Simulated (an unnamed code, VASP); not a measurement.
**Cross-check of H8C4SO2 (liquid sulfolane at 320 K) between VASP and the unnamed code**

Wanted: the spread between two codes on one cell, functional and k mesh. The cell is taken from a series of runs on this material, whose earlier steps may have relaxed, scaled, displaced or heated it; both programs get it as it stands.

Method: plane waves, with VASP 6.6.1 beside it; RPBE with D3(BJ), in the unnamed code.

## Step 1: Starting point

The cell holds 165 atoms: 22 O, 11 S, 44 C and 88 H. Its edges and angles: a = 12.032 Å, b = 12.032 Å, c = 12.032 Å, α = 90.0°, β = 90.0°, γ = 90.0°. As first built, before any earlier steps moved the atoms or strained the cell (in the runner's words): 11 sulfolane placed at random, at 1.26 g/cm^3; overlaps pushed apart, then 10 ps at 470 K with MMFF94 bonds, angles, torsions, charges and radii (Halgren, J. Comput. Chem. 17, 490 (1996)) in harmonic and 12-6 forms. Snapshot after 20 ps at 320 K and fixed volume.

## Step 2: VASP: single point, RPBE with D3(BJ)

With cell and atoms fixed, the geometry can't cause a difference; cores, projectors, grids and the points listed under the comparison can.

Lines of VASP's logs that name or quote its potential files are left out.

Input file INCAR:

```
SYSTEM = H8C4SO2
PREC = Accurate
ENCUT = 600
EDIFF = 1E-06
NELM = 120
ISMEAR = -1
SIGMA = 0.05
LREAL = Auto
ALGO = Normal
GGA = RP
IVDW = 12
NBANDS = 346
LORBIT = 11
LWAVE = .FALSE.
LCHARG = .FALSE.
ISIF = 2
LASPH = .TRUE.
GGA_COMPAT = .FALSE.
EFERMI = MIDGAP
```

Input file POSCAR:

```
H8C4SO2
1.0
   12.0323600000      0.0000000000      0.0000000000
    0.0000000000     12.0323600000      0.0000000000
    0.0000000000      0.0000000000     12.0323600000
O S C H
22 11 44 88
Direct
    0.9316400000      0.5181500000      0.7080500000
    0.8803000000      0.3542500000      0.5907500000
    0.3711300000      0.6232100000      0.5674700000
    0.3548800000      0.4153200000      0.6453400000
    0.5096600000      0.0686500000      0.2378500000
    0.3630400000      0.0418500000      0.0866800000
    0.5830700000      0.5513300000      0.2386100000
    0.5940300000      0.7072500000      0.1001600000
    0.7772600000      0.6929400000      0.7865800000
    0.8218500000      0.8701700000      0.6800700000
    0.1626800000      0.9799200000      0.7775000000
    0.2059900000      0.1357100000      0.6434600000
    0.5622200000      0.9492900000      0.7342000000
    0.6346400000      0.1378800000      0.7762800000
    0.3534900000      0.6186400000      0.1097300000
    0.2388800000      0.5552200000      0.9469100000
    0.9664700000      0.8235000000      0.3246600000
    0.0535600000      0.6478400000      0.3720700000
    0.1274800000      0.4699200000      0.1571700000
    0.0695700000      0.6776100000      0.1238200000
    0.9121800000      0.1584700000      0.1007000000
    0.7544200000      0.2457400000      0.2061100000
    0.8500500000      0.4533900000      0.6487800000
    0.3326900000      0.5058100000      0.5645800000
    0.4537500000      0.1028900000      0.1389400000
    0.5860200000      0.6684300000      0.2148300000
    0.8201700000      0.8065700000      0.7857800000
    0.1517300000      0.0984400000      0.7453300000
    0.5854300000      0.0588500000      0.6964200000
    0.3211800000      0.6277500000      0.9950800000
[... 129 atom lines left out ...]
    0.8929000000      0.0097100000      0.4373700000
    0.8082500000      0.1327100000      0.4264200000
    0.0406200000      0.0968400000      0.3224000000
    0.0228200000      0.1678700000      0.4476100000
    0.0186000000      0.2761400000      0.2518400000
    0.9001400000      0.2927900000      0.3458600000
```

Input file KPOINTS:

```
Automatic mesh
0
Gamma
1 1 1
0 0 0
```

Potentials, in the order of the species: O, S, C and H (PBE family, release 64).

Command:

```sh
$ export OMP_NUM_THREADS=3
$ mpirun -np 1 vasp_gam
```

Numbers of over 12 decimals in the logs are rounded to 6 here.

The program printed:

```text
[banner, memory and clock lines left out]
running    1 mpi-ranks, on    1 nodes
[...]
Offloading initialized ...    1 GPUs detected
[...]
|                                                                             |
|               ----> ADVICE to this user running VASP <----                  |
|                                                                             |
|     You enforced a specific xc type in the INCAR file but a different       |
|     [... a line on the potential file left out ...]
|     I HOPE YOU KNOW WHAT YOU ARE DOING!                                     |
|                                                                             |

 LDA part: xc-table for (Slater+PW92), standard interpolation
 POSCAR, INCAR and KPOINTS ok, starting setup
[...]
entering main loop
       N       E                     dE             d eps       ncg     rms          rms(c)
DAV:   1     0.381323538013E+04    0.38132E+04   -0.26164E+05   700   0.139E+03
DAV:   2    -0.548961265121E+03   -0.43622E+04   -0.41353E+04   870   0.307E+02
DAV:   3    -0.969803244116E+03   -0.42084E+03   -0.41716E+03   848   0.980E+01
DAV:   4    -0.980003452035E+03   -0.10200E+02   -0.10151E+02   888   0.168E+01
[...]
DAV:  19    -0.883732569295E+03    0.15598E-04   -0.10518E-05   760   0.124E-02    0.381E-03
DAV:  20    -0.883732567817E+03    0.14783E-05   -0.90867E-06   824   0.569E-03    0.288E-03
DAV:  21    -0.883732567179E+03    0.63858E-06   -0.61029E-07   544   0.182E-03
   1 F= -.91516240E+03 E0= -.91516240E+03  d E =0.000000E+00
```

From OUTCAR (step 2):

```text
  FREE ENERGIE OF THE ION-ELECTRON SYSTEM (eV)
  ---------------------------------------------------
  free  energy   TOTEN  =      -915.1623969589 eV

  energy  without entropy=     -915.1623969589  energy(sigma->0) =     -915.16239696
```

The run ends at a pressure of 2.32 GPa, with forces up to 4.4 eV/Å.

## Step 3: unnamed code: single point, RPBE with D3(BJ)

The unnamed code runs on its default PAW (the set named soft_2) files.

The same cell, functional, mesh and smearing now go to the unnamed code, which takes its cutoff from its data sets.

Input file input.yaml:

```yaml
crystal:
  lattice:
    - [12.03236, 0.0, 0.0]
    - [0.0, 12.03236, 0.0]
    - [0.0, 0.0, 12.03236]
  atoms:
    - { symbol: O, position: [0.93164, 0.51815, 0.70805] }
    - { symbol: S, position: [0.85005, 0.45339, 0.64878] }
    - { symbol: O, position: [0.8803, 0.35425, 0.59075] }
    - { symbol: C, position: [0.72926, 0.44027, 0.72853] }
    - { symbol: C, position: [0.63246, 0.49532, 0.66902] }
    - { symbol: C, position: [0.67166, 0.50452, 0.54621] }
    - { symbol: C, position: [0.78971, 0.5422, 0.54746] }
    - { symbol: H, position: [0.72332, 0.35113, 0.73742] }
    - { symbol: H, position: [0.75453, 0.47555, 0.81035] }
    - { symbol: H, position: [0.61961, 0.57842, 0.69854] }
    - { symbol: H, position: [0.55168, 0.45622, 0.69395] }
    - { symbol: H, position: [0.62379, 0.56082, 0.48523] }
    - { symbol: H, position: [0.6653, 0.42042, 0.51071] }
    - { symbol: H, position: [0.79796, 0.62567, 0.57994] }
    - { symbol: H, position: [0.82951, 0.53677, 0.46661] }
    - { symbol: O, position: [0.37113, 0.62321, 0.56747] }
    - { symbol: S, position: [0.33269, 0.50581, 0.56458] }
    - { symbol: O, position: [0.35488, 0.41532, 0.64534] }
    - { symbol: C, position: [0.18692, 0.505, 0.55553] }
    - { symbol: C, position: [0.15454, 0.42722, 0.46211] }
    - { symbol: C, position: [0.23658, 0.45586, 0.37346] }
    - { symbol: C, position: [0.34791, 0.45164, 0.43242] }
    - { symbol: H, position: [0.15281, 0.47106, 0.63006] }
    - { symbol: H, position: [0.15641, 0.58701, 0.54062] }
    - { symbol: H, position: [0.06857, 0.43566, 0.44111] }
    - { symbol: H, position: [0.15612, 0.34436, 0.49913] }
    - { symbol: H, position: [0.22905, 0.54335, 0.35918] }
    - { symbol: H, position: [0.22513, 0.40175, 0.29997] }
    - { symbol: H, position: [0.41724, 0.49348, 0.38001] }
    - { symbol: H, position: [0.37532, 0.36504, 0.44715] }
[... 129 atom lines left out ...]
    - { symbol: H, position: [0.8929, 0.00971, 0.43737] }
    - { symbol: H, position: [0.80825, 0.13271, 0.42642] }
    - { symbol: H, position: [0.04062, 0.09684, 0.3224] }
    - { symbol: H, position: [0.02282, 0.16787, 0.44761] }
    - { symbol: H, position: [0.0186, 0.27614, 0.25184] }
    - { symbol: H, position: [0.90014, 0.29279, 0.34586] }
kpoints:
  mp_grid: { grid: [1, 1, 1] }
hamiltonian:
  xc: rpbe
  dispersion: d3bj
scf:
  occupations: { method: fermi_dirac, width: 0.05 }
output:
  forces: true
  stress: true
  populations: true
  dos:
    method: { smearing: { sigma: 0.1 } }
    de: 0.1
    projected: { site_lists: { C: [C], H: [H], O: [O], S: [S] } }
  eigenvalues: true
```

Command:

```sh
$ dft run input.yaml --threads 4 --pin off --max-ram 8192MiB --backend cpu --events-out ev --progress --plain --runs-dir out
```

The program printed:

```text
Engine: dft, x86_64-unknown-linux-gnu
Pseudopotentials: kind: paw
Pseudopotential: O, paw, valence charge 6, recommended cutoff 420 eV (normal), O.paw
Pseudopotential: S, paw, valence charge 6, recommended cutoff 420 eV (normal), S.paw
Pseudopotential: C, paw, valence charge 4, recommended cutoff 420 eV (normal), C.paw
Pseudopotential: H, paw, valence charge 1, recommended cutoff 420 eV (normal), H.paw
Functional definition: RPBE
  parameter kappa = 0.804
  parameter beta = 0.066725
  exchange = rpbe_x(kappa = kappa, mu = beta*pi^2/3)
  correlation = pbe_c(beta = beta)
Crystal: 165 atoms, lattice volume = 1742.017 Å³
Basis set: ecut = 420 eV, 34049 PW (Γ), exchange–correlation on 162×162×162 points (8 copies of the dense FFT grid, shifted against one another)
Bands: 396, of which v1, the nominal top of the filled ones, is band 231 counted from 1 (230 counted from 0)
Symmetry: 1 space group operations
Space group: P1 (ITA 1), of the structure as read, at distance tolerance 1.2e-4 Å
k-points: 1
Non-local potential: O, projectors of the file, l = 0: 2, l = 1: 2, l = 2: 1
Non-local potential: S, projectors of the file, l = 0: 2, l = 1: 2, l = 2: 2
Non-local potential: C, projectors of the file, l = 0: 2, l = 1: 2, l = 2: 1
Non-local potential: H, projectors of the file, l = 0: 2, l = 1: 1
PAW form: soft (Blöchl's): semilocal exchange-correlation on the pseudo side does not see the compensation charge
PAW frozen core: O, regenerated for the run's functional, and the local potential with it (the file was generated under x = pbe(κ = 0.804, μ = 0.219515), c = pbe(β = 0.066725))
PAW frozen core: S, regenerated for the run's functional, and the local potential with it (the file was generated under x = pbe(κ = 0.804, μ = 0.219515), c = pbe(β = 0.066725))
PAW frozen core: C, regenerated for the run's functional, and the local potential with it (the file was generated under x = pbe(κ = 0.804, μ = 0.219515), c = pbe(β = 0.066725))
PAW one-centre angular grid: O, 110 points (default); XC on 64 Gauss nodes
PAW one-centre angular grid: S, 110 points (default); XC on 64 Gauss nodes
PAW one-centre angular grid: C, 110 points (default); XC on 64 Gauss nodes
PAW one-centre angular grid: H, 110 points (default); XC on 64 Gauss nodes
Initial density: superposition of atomic densities (neutral atoms: chi_scale 0, normalization atom), corrected by the library's trained network
Initial wavefunctions: pseudopotential atomic-orbital guess
Functional: x = rpbe, c = pbe(β = 0.066725)
SCF iter   1: F=—  HF=-35014.258571 eV  |F-HF|=—  |Δ(HF+E_count)|=         —  Δρ=8.58e-3  dr2=1.45e0  ethr=1.77e-3  ⟨swp⟩=6.0  Hψ=1926  notcnv=0  defer=55
preconditioner: auto → Resta (q_TF=auto, 2.187 Å⁻¹)  ε∞=2.4  [insulator: Δε(μ)=5.611 eV  Ē_g=15.979 eV  σ=0.050 eV  W_gap=1.00  n_scr=304 (ndim 8)  ℏωp=19.1 eV  f_vac=0.230  D(μ)=0.00/eV (n_scr^D=0)  ε∞_Penn≈2.4]
SCF iter   2: F=—  HF=-35013.910225 eV  |F-HF|=—  |Δ(HF+E_count)|=   3.48e-1  Δρ=4.54e-3  dr2=2.47e-1  ethr=3.15e-4  ⟨swp⟩=4.0  Hψ=692  notcnv=0  defer=161
SCF iter   3: F=—  HF=-35013.900139 eV  |F-HF|=—  |Δ(HF+E_count)|=   1.01e-2  Δρ=1.83e-3  dr2=6.73e-2  ethr=5.35e-5  ⟨swp⟩=2.0  Hψ=470  notcnv=0  defer=161
SCF iter   4: F=—  HF=-35013.891369 eV  |F-HF|=—  |Δ(HF+E_count)|=   8.77e-3  Δρ=6.40e-4  dr2=7.47e-3  ethr=1.46e-5  ⟨swp⟩=2.0  Hψ=380  notcnv=0  defer=161
SCF iter   5: F=—  HF=-35013.887705 eV  |F-HF|=—  |Δ(HF+E_count)|=   3.66e-3  Δρ=2.14e-4  dr2=9.79e-4  ethr=1.62e-6  ⟨swp⟩=2.0  Hψ=464  notcnv=0  defer=161
SCF iter   6: F=—  HF=-35013.887032 eV  |F-HF|=—  |Δ(HF+E_count)|=   6.73e-4  Δρ=1.93e-4  dr2=5.95e-4  ethr=2.12e-7  ⟨swp⟩=2.0  Hψ=687  notcnv=0  defer=161
SCF iter   7: F=—  HF=-35013.886837 eV  |F-HF|=—  |Δ(HF+E_count)|=   1.95e-4  Δρ=3.55e-5  dr2=2.34e-5  ethr=1.29e-7  ⟨swp⟩=2.0  Hψ=465  notcnv=0  defer=161
SCF iter   8: F=—  HF=-35013.889774 eV  |F-HF|=—  |Δ(HF+E_count)|=   2.94e-3  Δρ=2.73e-5  dr2=1.26e-5  ethr=5.06e-9  ⟨swp⟩=2.0  Hψ=466  notcnv=0  defer=161
SCF iter   9: F=—  HF=-35013.889771 eV  |F-HF|=—  |Δ(HF+E_count)|=   3.10e-6  Δρ=6.76e-6  dr2=9.58e-7  ethr=2.73e-9  ⟨swp⟩=2.0  Hψ=465  notcnv=0  defer=161
SCF iter  10: F=—  HF=-35013.889771 eV  |F-HF|=—  |Δ(HF+E_count)|=   1.86e-7  Δρ=2.93e-6  dr2=1.43e-7  ethr=2.07e-10  ⟨swp⟩=2.0  Hψ=457  notcnv=0  defer=161
SCF iter  11: F=-35013.889771 eV  HF=-35013.889771 eV  |F-HF|=5.07e-8  |Δ(HF+E_count)|=   2.62e-8  Δρ=1.79e-6  dr2=5.29e-8  ethr=2.16e-11  ⟨swp⟩=15.0  Hψ=2433  notcnv=0
SCF 1 converged in 11 iterations: F = -35013.889771 eV  dr2 = 5.29e-8
  greatest PAW one-centre occupation: 0.885 electrons in one spin orbital (limit 2), on the O atom at site 90 (counted from 0), in its partial waves of l = 0
SCF converged after 11 iterations
Free energy (F): -35013.889771 eV
Harris-Foulkes:  -35013.889771 eV  (|F-HF|=5.07e-8)
[...]
atom 150  H      0.87490253     0.42487231     0.61043686
  atom 151  O     -0.00118930    -0.45346755    -1.24250662
  atom 152  S      1.65304950     1.36750363    -0.81695011
  atom 153  O     -1.66065665     0.63071134    -0.23803407
  atom 154  C     -2.22774949    -1.57612781     0.36415717
  atom 155  C     -0.42978306    -1.15687607     0.75725140
  atom 156  C      0.70990812    -1.05634074     1.22740249
  atom 157  C      0.75847576     2.04930404     0.12248825
  atom 158  H      1.19013773    -0.23427507    -0.17231495
  atom 159  H      0.02307801    -0.44936700     0.07898280
  atom 160  H     -0.36234812    -0.11474767     0.03456540
  atom 161  H      0.72513661     0.11464468     0.25454869
  atom 162  H      0.39895291    -0.78915831    -0.09000501
  atom 163  H      0.01228512     0.47358529    -0.13273258
  atom 164  H     -0.45950711     0.19535064    -0.09674210
  atom 165  H     -0.14801327     0.90325703     0.06424141
  max |Σ_I F_I| component: 2.51e-4 eV/Å
--- Stress (GPa, compression-positive) ---
        3.446746      -0.272427       0.474271
       -0.272427       2.515920       0.676295
        0.474272       0.676295       2.761171
  P = ⅓ Tr σ = 2.9079 GPa (29.079 kbar)
--- Band table (eV) ---
  k-point 0: bands = [... 227 lower, -0.7599, -0.7362, -0.4818, -0.3396, 4.8569, 5.0387, 5.2105, 5.2503, ... 161 higher]
--- Löwdin populations: 165 sites ---
  site symbol       q [e]
     0      O      6.7577
     1      S      3.8519
     2      O      6.7730
     3      C      4.4726
     4      C      4.2748
     5      C      4.2432
     6      C      4.4761
     7      H      0.7779
     8      H      0.7808
     9      H      0.7838
    10      H      0.7993
    11      H      0.8385
    12      H      0.8235
    13      H      0.7771
    14      H      0.7861
    15      O      6.7379
    16      S      3.9298
    17      O      6.7470
    18      C      4.4760
    19      C      4.2619
    20      C      4.2383
    21      C      4.4614
    22      H      0.7643
    23      H      0.7948
[...]
157      H      0.7947
   158      H      0.7689
   159      H      0.8014
   160      H      0.8264
   161      H      0.8148
   162      H      0.8004
   163      H      0.7795
   164      H      0.7874
  spilling = 0.018676 (of n_electrons = 462.000000)
```

It took 9.1 s on 4 threads of AMD EPYC 9R45 (Zen 5), shared host; peak memory 2.3 GiB.

The column dr2 measures how far the density is from self-consistency, as an energy; F and HF (Harris–Foulkes) agree once it is small.

## Step 4: Side by side

Known differences besides the potentials themselves: the cutoff is 420 eV in the unnamed code and 600 eV in VASP (PREC = Accurate, projectors in real space); the unnamed code makes its cores anew for this functional, VASP keeps those of its PBE data sets. Total energies have different zeros and are not compared.

The two programs side by side:

| quantity | unnamed code | VASP | difference |
| --- | --- | --- | --- |
| pressure (GPa) | 2.91 | 2.32 | +0.59 |
| gap on the k mesh (eV) | 5.196 | 5.189 | +0.007 |

Forces on 9 of the 165 atoms, those with the largest forces and the largest differences (eV/Å; atoms numbered as in POSCAR):

| atom | unnamed code x, y, z | VASP x, y, z |
| --- | --- | --- |
| O5 | 0.443, -1.101, 2.269 | 0.226, -0.977, 1.889 |
| O13 | -0.381, -2.393, 0.649 | -0.285, -1.942, 0.500 |
| O17 | -2.324, 1.886, -1.323 | -1.922, 1.646, -1.111 |
| S23 | -0.051, 2.986, -1.180 | 0.227, 2.849, -1.224 |
| S26 | -2.042, -0.029, -2.377 | -2.011, -0.245, -2.495 |
| C41 | 3.105, -1.315, -2.912 | 3.106, -1.274, -2.832 |
| C50 | -2.837, -1.149, 1.458 | -2.818, -1.182, 1.391 |
| C53 | 2.909, -1.733, -1.263 | 2.843, -1.735, -1.293 |
| C60 | -0.941, 2.147, -2.239 | -0.939, 2.160, -2.243 |

The forces differ by 86 meV/Å r.m.s., which is 9.4 % of the r.m.s. force of 0.909 eV/Å (both taken over all components). A gap on the mesh is an upper bound, since the band edges may lie between its points.

## Step 5: Outcome

* r.m.s. force difference (single point, RPBE with D3(BJ)): 9.4 % of the r.m.s. force
* difference in pressure (single point, RPBE with D3(BJ)): 0.59 GPa

What this shows: The r.m.s. force difference is 9.4 % of the r.m.s. force (single point, RPBE with D3(BJ)), beyond the 3 % picked in this series as the mark of a large difference. What causes the difference of the single point, RPBE with D3(BJ) pair stays open here. Such differences can come from data sets, numerical settings and the points named under the comparisons, not from the functional's error against experiment.

[Lines on the potential files, build, host, timing and source positions are cut from VASP's logs without a mark.]

[Logs are printed without paths, hosts, clocks, repeated set-up lines and the standing remarks that a program may print on its own settings, such as how far it seeks lower states.]

[Hosts, paths, dates, database ids (printed as entryN), source tags and the programs' standing remarks are cut or masked in the printed files.]

[VASP runs that did not converge can be left out without a line of their own.]

[The MMFF94 radii named for the starting cell were scaled by 0.96; in molecules described by MMFF94, hydrogen bound to N, O or S took a small fixed 12-6 site in their place.]
